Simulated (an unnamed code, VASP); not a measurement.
# SnS in two plane-wave programs, part 2 of 2

Aim: how closely do two programs agree when they are given the same cell, functional and k mesh? Of the first pair: The structure shown is the start of the unnamed-code relaxation below; VASP solves that cell, so the two are compared at the walk's first step.

VASP 6.6.1 and the unnamed code.

So far: Starting point; the unnamed code: relaxation, revPBE; VASP: single point, revPBE, start cell, pair 1.

## Step 3: VASP: single point, revPBE, start cell, pair 1 (continued)

Level of this step: revPBE; plane waves and PAW (Sn_d, S) (VASP).

Numbers of over 12 decimals in the logs are rounded to 6 here.

OUTCAR, selected parts (step 3):

```text
ion  position               nearest neighbor table
   1  0.000  0.000  0.267-   4 2.64   3 2.64   4 2.65   3 2.65
   2  0.500  0.500  0.360-   3 2.64   4 2.64   4 2.65   3 2.65
   3  0.498  0.002  0.313-   2 2.64   1 2.64   2 2.65   1 2.65
   4  0.998  0.502  0.313-   1 2.64   2 2.64   2 2.65   1 2.65

  LATTYP: Found a base centered orthorhombic cell.
 ALAT       =     6.4110494760
 B/A-ratio  =     1.0003229438
 C/A-ratio  =     4.5628261191

 Subroutine GETGRP returns: Found  4 space group operations
 (whereof  2 operations were pure point group operations)

The static configuration has the point symmetry C_1h.
 The point group associated with its full space group is C_2v.

 Found      9 irreducible k-points:

   k-points           NKPTS =      9   k-points in BZ     NKDIM =      9   number of bands    NBANDS=     26

   dimension x,y,z NGX =    30 NGY =   30 NGZ =  192
   dimension x,y,z NGXF=    60 NGYF=   60 NGZF=  384

   ENCUT  =  400.0 eV  29.40 Ry    5.42 a.u.   7.39  7.39 47.70*2*pi/ulx,y,z

   NELECT =      40.0000    total number of electrons

 k-points in reciprocal lattice and weights: Automatic mesh
   0.00000000  0.00000000  0.00000000       0.040
   0.20000000  0.00000000  0.00000000       0.160
   0.40000000  0.00000000  0.00000000       0.160
   0.20000000  0.20000000  0.00000000       0.080
   0.40000000  0.20000000  0.00000000       0.160
  -0.40000000  0.20000000  0.00000000       0.160
  -0.20000000  0.20000000  0.00000000       0.080
   0.40000000  0.40000000  0.00000000       0.080
  -0.40000000  0.40000000  0.00000000       0.080

 dipolmoment           0.000000      0.000000      0.000004 electrons x Angstroem

 average (electrostatic) potential at core
       1-109.3630       2-109.3630       3 -93.7649       4 -93.7649

 E-fermi :  -2.4216

 k-point     1 :       0.0000    0.0000    0.0000
  band No.  band energies     occupation
    ...
     16      -6.4172      2.00000
     17      -4.2773      2.00000
     18      -3.9560      2.00000
     19      -3.9498      2.00000
     20      -3.0437      1.99999
     21      -2.1845      0.01727
     22      -0.6586      0.00000
     23       0.0773      0.00000
     24       0.0777      0.00000
     25       1.4668      0.00000
    ...

 k-point     2 :       0.2000    0.0000    0.0000
  band No.  band energies     occupation
    ...
     16      -7.0593      2.00000
     17      -4.7469      2.00000
     18      -4.4628      2.00000
     19      -3.9614      2.00000
     20      -2.8661      1.99972
     21      -1.6196      0.00000
     22       0.0228      0.00000
     23       0.2944      0.00000
     24       0.4055      0.00000
     25       1.3087      0.00000
    ...

 k-point     3 :       0.4000    0.0000    0.0000
  band No.  band energies     occupation
    ...
     16      -6.3179      2.00000
     17      -5.5091      2.00000
     18      -5.3616      2.00000
     19      -3.9185      2.00000
     20      -3.2702      2.00000
     21       0.1545      0.00000
     22       0.2412      0.00000
     23       0.8461      0.00000
     24       0.9482      0.00000
     25       1.6495      0.00000
    ...

  Total        6.1033466      6.1033515      1.6010246      0.0108616      0.0000000     -0.0000000
  in kB       16.2609935     16.2610067      4.2655697      0.0289383      0.0000000     -0.0000000
  external PRESSURE =      12.2625233 kB  Pullay stress =       0.0000000 kB

  energy-cutoff  :      400.00
  volume of cell :      601.36
      direct lattice vectors                 reciprocal lattice vectors
     4.534029000  0.000000000  0.000000000     0.220554390  0.000071215  0.000000000
    -0.001464000  4.534028000  0.000000000     0.000000000  0.220554439  0.000000000
     0.000000000  0.000000000 29.252504000     0.000000000  0.000000000  0.034185108

 POSITION                                       TOTAL-FORCE (eV/Angst)
 -----------------------------------------------------------------------------------
      0.00000      0.00000      7.80073        -0.024838      0.024830     -0.602845
      2.26628      2.26701     10.52698        -0.024838      0.024830      0.602845
      2.26017      0.00684      9.16385         0.024838     -0.024830      0.000000
      4.52645      2.27386      9.16385         0.024838     -0.024830      0.000000
 -----------------------------------------------------------------------------------
    total drift:                                0.000267      0.000061      0.000029

  FREE ENERGIE OF THE ION-ELECTRON SYSTEM (eV)
  ---------------------------------------------------
  free  energy   TOTEN  =       -15.7292339366 eV

  energy  without entropy=      -15.7287796421  energy(sigma->0) =      -15.72900679

 vacuum level on the upper side and lower side of the slab         1.705         1.705

 total charge
# of ion       s       p       d       tot
------------------------------------------
    1        1.327   0.797  10.013  12.137
    2        1.327   0.797  10.013  12.137
    3        1.354   2.411   0.000   3.765
    4        1.354   2.411   0.000   3.765
--------------------------------------------------
tot          5.362   6.417  20.026  31.804

[... 3 further parts left out ...]
```

## Step 4: Comparison

Known differences besides the potentials themselves: the unnamed code cuts the interaction across the vacuum, VASP repeats the sheet with a dipole correction (LDIPOL); the cutoff is 420 eV in the unnamed code and 400 eV in VASP; the unnamed code makes its cores anew for this functional, VASP keeps those of its PBE data sets. Total energies have different zeros and are not compared.

Forces (eV/Å; atoms numbered as in POSCAR):

| atom | unnamed code x, y, z | VASP x, y, z |
| --- | --- | --- |
| Sn1 | -0.025, 0.025, -0.596 | -0.025, 0.025, -0.603 |
| Sn2 | -0.025, 0.025, 0.596 | -0.025, 0.025, 0.603 |
| S3 | 0.025, -0.025, 0.000 | 0.025, -0.025, 0.000 |
| S4 | 0.025, -0.025, 0.000 | 0.025, -0.025, 0.000 |

The forces differ by 2.7 meV/Å r.m.s., which is 1.1 % of the r.m.s. force of 0.247 eV/Å (both taken over all components). Where the cell holds vacuum, a pressure given here is an average over it and none of the material.

## Step 5: unnamed code: relaxation, revPBE

This run makes the geometry at which the two programs are then compared.

The structure compared here is the end of the unnamed-code relaxation.

This is the run of step 2 again, met here at its other cell.

## Step 6: VASP: single point, revPBE, relaxed cell, pair 2

The same cell, functional, mesh and smearing now go to VASP, with its own data sets.

Input file INCAR:

```
SYSTEM = SnS
PREC = Accurate
ENCUT = 400
EDIFF = 1E-06
NELM = 120
ISMEAR = -1
SIGMA = 0.05
LREAL = .FALSE.
ALGO = Normal
GGA = RE
NBANDS = 26
LORBIT = 11
LWAVE = .FALSE.
LCHARG = .FALSE.
ISIF = 2
LDIPOL = .TRUE.
IDIPOL = 3
DIPOL = 0.5 0.5 0.313
LVHAR = .TRUE.
LASPH = .TRUE.
GGA_COMPAT = .FALSE.
EFERMI = MIDGAP
NELMDL = -8
```

Input file POSCAR:

```
SnS
1.0
    4.9380117696      0.0008058594      0.0000000000
   -0.0007888121      4.9380117723      0.0000000000
    0.0000000000      0.0000000000     29.2525043552
Sn S
2 2
Direct
    0.9993765410      0.0006234590      0.2718634599
    0.4993765410      0.5006234590      0.3546710624
    0.4991144590      0.0008855410      0.3132672611
    0.9991144590      0.5008855410      0.3132672611
```

Input file KPOINTS:

```
Automatic mesh
0
Gamma
5 5 1
0 0 0
```

The projector-augmented-wave data sets are Sn_d and S (PBE family, release 64).

Command:

```
$ mpirun -np 1 vasp_std
```

What it wrote:

```text
[banner, memory and clock lines left out]
running    1 mpi-ranks, on    1 nodes
[...]
[... a notice as in an earlier step ...]

 LDA part: xc-table for (Slater+PW92), standard interpolation
 POSCAR, INCAR and KPOINTS ok, starting setup
[...]
entering main loop
       N       E                     dE             d eps       ncg     rms          rms(c)
DAV:   1     0.242289630747E+03    0.24229E+03   -0.14795E+04   636   0.919E+02
DAV:   2     0.182762113018E+02   -0.22401E+03   -0.21974E+03   574   0.238E+02
DAV:   3    -0.161706830216E+02   -0.34447E+02   -0.34338E+02   614   0.982E+01
DAV:   4    -0.173099827441E+02   -0.11393E+01   -0.11363E+01   558   0.224E+01
[...]
DAV:  25    -0.161520990368E+02   -0.17498E-05   -0.20302E-08   422   0.412E-04    0.164E-04
DAV:  26    -0.161521000775E+02   -0.10407E-05   -0.16127E-08   398   0.405E-04    0.175E-04
DAV:  27    -0.161521002192E+02   -0.14176E-06   -0.94214E-10   404   0.193E-04
   1 F= -.16152100E+02 E0= -.16152100E+02  d E =-.116984E-05
```

OUTCAR, selected parts (step 6):

```text
  Total        0.0137483      0.0137482     -0.0011636     -0.0001759      0.0000000      0.0000000
  in kB        0.0308811      0.0308808     -0.0026136     -0.0003951      0.0000000      0.0000000
  external PRESSURE =       0.0197161 kB  Pullay stress =       0.0000000 kB

 POSITION                                       TOTAL-FORCE (eV/Angst)
 -----------------------------------------------------------------------------------
      4.93493      0.00388      7.95269        -0.001520      0.001520     -0.017224
      2.46553      2.47249     10.37502        -0.001520      0.001520      0.017224
      2.46463      0.00478      9.16385         0.001520     -0.001520      0.000000
      4.93324      2.47418      9.16385         0.001520     -0.001520      0.000000
 -----------------------------------------------------------------------------------
    total drift:                                0.000586     -0.000585      0.000152

  FREE ENERGIE OF THE ION-ELECTRON SYSTEM (eV)
  ---------------------------------------------------
  free  energy   TOTEN  =       -16.1521002192 eV

  energy  without entropy=      -16.1520990494  energy(sigma->0) =      -16.15209963

[... 1 part as in an earlier step ...]

[... 2 further parts left out ...]
[key lines of the parts left out:]
E-fermi :  -2.5416
```

## Step 7: Comparison

The two programs side by side:

| quantity | unnamed code | VASP | difference |
| --- | --- | --- | --- |
| gap on the k mesh (eV) | 1.269 | 1.269 | 0.000 |

A gap on the mesh is an upper bound, since the band edges may lie between its points. Where the cell holds vacuum, a pressure given here is an average over it and none of the material.

## Step 8: Results

```yaml
r_m_s_force_difference_single_point_revpbe_start_cell_pair_1: 1.1 % of the r.m.s. force
difference_in_gap_on_the_k_mesh_single_point_revpbe_relaxed_cell_pair_2: 6.0e-5 eV
```

The r.m.s. force difference is 1.1 % of the r.m.s. force (single point, revPBE, start cell, pair 1), within the 3 % picked in this series as the mark of a large difference. Such differences can come from data sets, numerical settings and the points named under the comparisons, not from the functional's error against experiment.

[Lines on the potential files, build, host, timing and source positions are cut from VASP's logs without a mark.]

[Logs are printed without paths, hosts, clocks, repeated set-up lines and the standing remarks that a program may print on its own settings, such as how far it seeks lower states.]

[Hosts, paths, dates, database ids (printed as entryN), source tags and the programs' standing remarks are cut or masked in the printed files.]

[VASP runs that did not converge can be left out without a line of their own.]
